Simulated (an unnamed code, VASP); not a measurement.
# LaCoO3 in two plane-wave programs

Aim: how closely do two programs agree when they are given the same cell, functional and k mesh? The cell is taken from a series of runs on this material, whose earlier steps may have relaxed, scaled, displaced or heated it; both programs get it as it stands.

Main program and level: unnamed code; plane waves, with VASP 6.6.1 beside it; PBEsol.

### Step 1. The structure

Symmetry: Pm-3m, No. 221, cubic system. Conventional cell: a = 3.765 Å, b = 3.765 Å, c = 3.765 Å, α = 90.00°, β = 90.00°, γ = 90.00°. Nearest to La lie 12 O at 2.66 Å. Nearest to Co lie 6 O at 1.88 Å. O has 2 Co at 1.88 Å and 4 La at 2.66 Å nearest. Farther neighbours and most contacts between anions are not listed.

Structure file:

```xyz
5
Lattice="3.7652 0.0000 0.0000 0.0000 3.7652 0.0000 0.0000 0.0000 3.7652" Properties=species:S:1:pos:R:3 pbc="T T T"
La    0.0000    0.0000    0.0000
Co    1.8826    1.8826    1.8826
O     1.8826    1.8826    0.0000
O     0.0000    1.8826    1.8826
O     1.8826    0.0000    1.8826
```

### Step 2. VASP: relaxation of cell and atoms, PBEsol, pair 1

The relaxed volume is the usual yardstick between codes: in a stiff, nearly cubic crystal its relative difference is about their pressure difference at one cell divided by the bulk modulus.

Lines of VASP's logs that name or quote its potential files are left out.

INCAR reads:

```
SYSTEM = LaCoO3
PREC = Accurate
ENCUT = 600
EDIFF = 1E-07
NELM = 200
ISMEAR = 0
SIGMA = 0.1
LREAL = .FALSE.
ALGO = Normal
GGA = PS
NBANDS = 25
LASPH = .TRUE.
LORBIT = 11
LWAVE = .FALSE.
LCHARG = .FALSE.
ISIF = 3
IBRION = 2
NSW = 80
EDIFFG = -0.005
GGA_COMPAT = .FALSE.
NELMIN = 4
LMAXMIX = 6
KPAR = 2
```

POSCAR reads:

```
LaCoO3
1.0
    3.7652450000      0.0000000000      0.0000000000
    0.0000000000      3.7652450000      0.0000000000
    0.0000000000      0.0000000000      3.7652450000
La Co O
1 1 3
Direct
    0.0000000000      0.0000000000      0.0000000000
    0.4999998672      0.4999998672      0.4999998672
    0.4999998672      0.4999998672      0.0000000000
    0.0000000000      0.4999998672      0.4999998672
    0.4999998672      0.0000000000      0.4999998672
```

KPOINTS reads:

```
Automatic mesh
0
Gamma
10 10 10
0 0 0
```

Potentials, in the order of the species: La, Co and O (PBE family, release 64).

On the command line:

```sh
mpirun -np 2 vasp_std
```

Numbers of over 12 decimals in the logs are rounded to 6 here.

The program printed:

```text
[banner, memory and clock lines left out]
running    2 mpi-ranks, on    1 nodes
 distrk:  each k-point on    1 cores,    2 groups
 distr:  one band on    1 cores,    1 groups

 POSCAR found type information on POSCAR LaCoO
 POSCAR found :  3 types and       5 ions
|                                                                             |
|               ----> ADVICE to this user running VASP <----                  |
|                                                                             |
|     You enforced a specific xc type in the INCAR file but a different       |
|     [... a line on the potential file left out ...]
|     I HOPE YOU KNOW WHAT YOU ARE DOING!                                     |
|                                                                             |

 LDA part: xc-table for (Slater+PW92), standard interpolation
 POSCAR, INCAR and KPOINTS ok, starting setup
 FFT: planning ... GRIDC
 FFT: planning ... GRID_SOFT
 FFT: planning ... GRID
 WAVECAR not read
 entering main loop
       N       E                     dE             d eps       ncg     rms          rms(c)
DAV:   1     0.375400655130E+03    0.37540E+03   -0.18260E+04  3192   0.275E+03
DAV:   2     0.517262670304E+02   -0.32367E+03   -0.30260E+03  2961   0.404E+02
DAV:   3    -0.370877587924E+02   -0.88814E+02   -0.86241E+02  3970   0.193E+02
DAV:   4    -0.477392317429E+02   -0.10651E+02   -0.10001E+02  4853   0.587E+01
DAV:   5    -0.483893628230E+02   -0.65013E+00   -0.64308E+00  4214   0.156E+01    0.289E+01
DAV:   6    -0.583843447889E+02   -0.99950E+01   -0.29968E+02  4021   0.158E+02    0.596E+01
DAV:   7    -0.397220749784E+02    0.18662E+02   -0.57458E+01  3762   0.132E+02    0.622E+00
DAV:   8    -0.401664573167E+02   -0.44438E+00   -0.83557E+00  4332   0.232E+01    0.357E+00
DAV:   9    -0.401679955448E+02   -0.15382E-02   -0.85228E-01  5158   0.894E+00    0.109E+00
DAV:  10    -0.401479684287E+02    0.20027E-01   -0.10222E-01  5127   0.355E+00    0.661E-01
DAV:  11    -0.401490557621E+02   -0.10873E-02   -0.42553E-02  5055   0.184E+00    0.302E-01
DAV:  12    -0.401479392402E+02    0.11165E-02   -0.50635E-03  4556   0.553E-01    0.143E-01
DAV:  13    -0.401480443908E+02   -0.10515E-03   -0.58876E-04  4560   0.192E-01    0.866E-02
DAV:  14    -0.401480700569E+02   -0.25666E-04   -0.18162E-04  5118   0.147E-01    0.599E-02
DAV:  15    -0.401480311181E+02    0.38939E-04   -0.24115E-04  4511   0.127E-01    0.213E-02
DAV:  16    -0.401480275184E+02    0.35997E-05   -0.57919E-05  5296   0.661E-02    0.965E-03
DAV:  17    -0.401480278691E+02   -0.35069E-06   -0.28025E-06  4040   0.133E-02    0.588E-03
DAV:  18    -0.401480278516E+02    0.17522E-07   -0.11539E-06  5160   0.109E-02    0.178E-03
DAV:  19    -0.401480278026E+02    0.48953E-07   -0.20538E-07  3312   0.322E-03
   1 F= -.40148028E+02 E0= -.40136406E+02  d E =-.401480E+02
 curvature:   0.00 expect dE= 0.000E+00 dE for cont linesearch  0.000E+00
 trial: gam= 0.00000 g(F)=  0.000E+00 g(S)=  0.934E-03 ort = 0.000E+00 (trialstep = 0.100E+01)
 search vector abs. value=  0.934E-03
 bond charge predicted
       N       E                     dE             d eps       ncg     rms          rms(c)
DAV:   1    -0.401541923652E+02   -0.61645E-02   -0.16976E-01  3625   0.418E+00    0.620E-01
DAV:   2    -0.401498214515E+02    0.43709E-02   -0.28425E-02  3802   0.278E+00    0.347E-01
DAV:   3    -0.401488610074E+02    0.96044E-03   -0.94910E-03  4521   0.211E+00    0.249E-01
DAV:   4    -0.401480073170E+02    0.85369E-03   -0.21543E-03  4573   0.895E-01    0.578E-02
DAV:   5    -0.401479880833E+02    0.19234E-04   -0.59202E-04  5357   0.203E-01    0.295E-02
DAV:   6    -0.401479785546E+02    0.95287E-05   -0.73301E-05  4728   0.691E-02    0.159E-02
DAV:   7    -0.401479833303E+02   -0.47757E-05   -0.36669E-05  4773   0.574E-02    0.945E-03
DAV:   8    -0.401479818749E+02    0.14555E-05   -0.85455E-06  5087   0.233E-02    0.416E-03
DAV:   9    -0.401479820654E+02   -0.19051E-06   -0.15293E-06  4728   0.123E-02    0.143E-03
DAV:  10    -0.401479821950E+02   -0.12965E-06   -0.75762E-07  3630   0.593E-03    0.163E-03
DAV:  11    -0.401479821315E+02    0.63569E-07   -0.11485E-07  2229   0.317E-03
   2 F= -.40147982E+02 E0= -.40136569E+02  d E =0.456712E-04
 trial-energy change:    0.000046  1 .order    0.000032   -0.000934    0.000999
 step:   0.4730(harm=  0.4832)  dis= 0.00000  next Energy=   -40.148247 (dE=-0.219E-03)
 bond charge predicted
       N       E                     dE             d eps       ncg     rms          rms(c)
DAV:   1    -0.401499797775E+02   -0.19976E-02   -0.47274E-02  3604   0.221E+00    0.326E-01
DAV:   2    -0.401487737576E+02    0.12060E-02   -0.79021E-03  3840   0.148E+00    0.184E-01
DAV:   3    -0.401484950416E+02    0.27872E-03   -0.25968E-03  4391   0.110E+00    0.131E-01
DAV:   4    -0.401482605351E+02    0.23451E-03   -0.59935E-04  4426   0.477E-01    0.299E-02
DAV:   5    -0.401482531555E+02    0.73796E-05   -0.15716E-04  5322   0.102E-01    0.150E-02
DAV:   6    -0.401482499880E+02    0.31675E-05   -0.20846E-05  4626   0.355E-02    0.832E-03
DAV:   7    -0.401482490317E+02    0.95626E-06   -0.98001E-06  4732   0.315E-02    0.542E-03
DAV:   8    -0.401482485227E+02    0.50905E-06   -0.27535E-06  4826   0.137E-02    0.221E-03
DAV:   9    -0.401482484178E+02    0.10487E-06   -0.55883E-07  4251   0.711E-03    0.764E-04
DAV:  10    -0.401482484115E+02    0.62878E-08   -0.22487E-07  2207   0.396E-03
   3 F= -.40148248E+02 E0= -.40136726E+02  d E =-.220609E-03
 curvature:  -0.24 expect dE=-0.448E-07 dE for cont linesearch -0.448E-07
 trial: gam= 0.00000 g(F)=  0.276E-47 g(S)=  0.185E-06 ort =-0.132E-04 (trialstep = 0.895E+00)
 search vector abs. value=  0.186E-06
 reached required accuracy - stopping structural energy minimisation
```

OUTCAR, selected parts (step 2):

```text
ion  position               nearest neighbor table
   1  0.000  0.000  0.000-   3 2.66   4 2.66   5 2.66   4 2.66   5 2.66   3 2.66   4 2.66   3 2.66
                             5 2.66   4 2.66   5 2.66   3 2.66   2 3.26   2 3.26   2 3.26   2 3.26
   2  0.500  0.500  0.500-   3 1.88   4 1.88   5 1.88   4 1.88   5 1.88   3 1.88   1 3.26   1 3.26
                             1 3.26   1 3.26   1 3.26   1 3.26   1 3.26   1 3.26
   3  0.500  0.500  0.000-   2 1.88   2 1.88   1 2.66   1 2.66   1 2.66   1 2.66
   4  0.000  0.500  0.500-   2 1.88   2 1.88   1 2.66   1 2.66   1 2.66   1 2.66
   5  0.500  0.000  0.500-   2 1.88   2 1.88   1 2.66   1 2.66   1 2.66   1 2.66

  LATTYP: Found a simple cubic cell.
 ALAT       =     3.7652450000

 Subroutine GETGRP returns: Found 48 space group operations
 (whereof 48 operations were pure point group operations)

The static configuration has the point symmetry O_h .

 Found     56 irreducible k-points:

   k-points           NKPTS =     56   k-points in BZ     NKDIM =     56   number of bands    NBANDS=     25

   dimension x,y,z NGX =    30 NGY =   30 NGZ =   30
   dimension x,y,z NGXF=    60 NGYF=   60 NGZF=   60

   ENCUT  =  600.0 eV  44.10 Ry    6.64 a.u.   7.52  7.52  7.52*2*pi/ulx,y,z

   NELECT =      38.0000    total number of electrons

 k-points in reciprocal lattice and weights: Automatic mesh
   0.00000000  0.00000000  0.00000000       0.001
   0.10000000  0.00000000  0.00000000       0.006
   0.20000000  0.00000000  0.00000000       0.006
   0.30000000  0.00000000  0.00000000       0.006
   0.40000000  0.00000000  0.00000000       0.006
   0.50000000  0.00000000  0.00000000       0.003
   0.10000000  0.10000000  0.00000000       0.012
   0.20000000  0.10000000  0.00000000       0.024
   0.30000000  0.10000000  0.00000000       0.024
[...]
0.50000000  0.50000000  0.40000000       0.006
   0.50000000  0.50000000  0.50000000       0.001

 average (electrostatic) potential at core
       1 -93.3104       2 -79.3690       3 -65.8513       4 -65.8513       5 -65.8513

 E-fermi :   9.3213

 k-point     1 :       0.0000    0.0000    0.0000
  band No.  band energies     occupation
    ...
     17       7.7286      2.00000
     18       7.7286      2.00000
     19       7.7286      2.00000
     20       8.7171      2.00000
     21       8.7171      2.00000
     22      11.5530      0.00000
     23      11.5530      0.00000
     24      12.9845      0.00000
     25      13.2325      0.00000

 k-point     2 :       0.1000    0.0000    0.0000
  band No.  band energies     occupation
    ...
     17       7.4638      2.00000
     18       7.9679      2.00000
     19       7.9680      2.00000
     20       8.7218      2.00000
     21       9.1547      1.98159
     22      11.7183      0.00000
     23      11.7687      0.00000
     24      12.9839      0.00000
     25      13.2168      0.00000

 k-point     3 :       0.2000    0.0000    0.0000
  band No.  band energies     occupation
    ...
     16       7.2348      2.00000
     17       7.4793      2.00000
     18       8.4152      2.00000
     19       8.4153      2.00000
     20       8.7299      2.00000
     21       9.8039      0.00000
     22      12.1162      0.00000
     23      12.2722      0.00000
     24      12.9823      0.00000
     25      13.1770      0.00000

  Total        0.0025314      0.0025314      0.0025314     -0.0000000     -0.0000000     -0.0000000
  in kB        0.0761660      0.0761660      0.0761660     -0.0000000     -0.0000000     -0.0000000
  external PRESSURE =       0.0761660 kB  Pullay stress =       0.0000000 kB

  energy-cutoff  :      600.00
  volume of cell :       53.25
      direct lattice vectors                 reciprocal lattice vectors
     3.762158354 -0.000000000  0.000000000     0.265804867  0.000000000 -0.000000000
    -0.000000000  3.762158354  0.000000000     0.000000000  0.265804867  0.000000000
     0.000000000 -0.000000000  3.762158354    -0.000000000 -0.000000000  0.265804867

 POSITION                                       TOTAL-FORCE (eV/Angst)
 -----------------------------------------------------------------------------------
      0.00000      0.00000      0.00000         0.000000      0.000000      0.000000
      1.88108      1.88108      1.88108         0.000000      0.000000      0.000000
      1.88108      1.88108      0.00000        -0.000000      0.000000      0.000000
     -0.00000      1.88108      1.88108        -0.000000     -0.000000      0.000000
      1.88108     -0.00000      1.88108         0.000000     -0.000000      0.000000
 -----------------------------------------------------------------------------------
    total drift:                                0.001271      0.001271      0.001271

  FREE ENERGIE OF THE ION-ELECTRON SYSTEM (eV)
  ---------------------------------------------------
  free  energy   TOTEN  =       -40.1482484115 eV

  energy  without entropy=      -40.1252026166  energy(sigma->0) =      -40.13672551

 reached required accuracy - stopping structural energy minimisation

 total charge
# of ion       s       p       d       f       tot
--------------------------------------------------
    1        2.020   5.684   0.566   0.227   8.496
    2        0.429   0.704   7.357   0.000   8.490
    3        1.551   3.453   0.000   0.000   5.004
    4        1.551   3.453   0.000   0.000   5.004
    5        1.551   3.453   0.000   0.000   5.004
--------------------------------------------------
tot          7.102  16.746   7.923   0.227  31.997

[... 3 further parts left out ...]
```

CONTCAR:

```
LaCoO3
   1.00000000000000
     3.7621583541214876   -0.0000000000000000    0.0000000000000000
    -0.0000000000000000    3.7621583541214876    0.0000000000000000
     0.0000000000000000   -0.0000000000000000    3.7621583541214876
  La              Co              O
     1     1     3
Direct
     0.0000000000000000    0.0000000000000000    0.0000000000000000
     0.4999998672000032    0.4999998672000032    0.4999998672000032
     0.4999998672000032    0.4999998672000032    0.0000000000000000
     0.0000000000000000    0.4999998672000032    0.4999998672000032
     0.4999998672000032    0.0000000000000000    0.4999998672000032
```

This run has no spin polarisation, so a moment on Co, if there is one, isn't seen. Oxides and halides of Co are often magnetic insulators, and a metal at this level, without U or exact exchange, may be an artefact. The run keeps the 48 symmetry operations of its start, so it cannot find a distortion of lower symmetry.

[end of part 1 of 3]

[Lines on the potential files, build, host, timing and source positions are cut from VASP's logs without a mark.]

[Logs are printed without paths, hosts, clocks, repeated set-up lines and the standing remarks that a program may print on its own settings, such as how far it seeks lower states.]

[Hosts, paths, dates, database ids (printed as entryN), source tags and the programs' standing remarks are cut or masked in the printed files.]

[VASP runs that did not converge can be left out without a line of their own.]
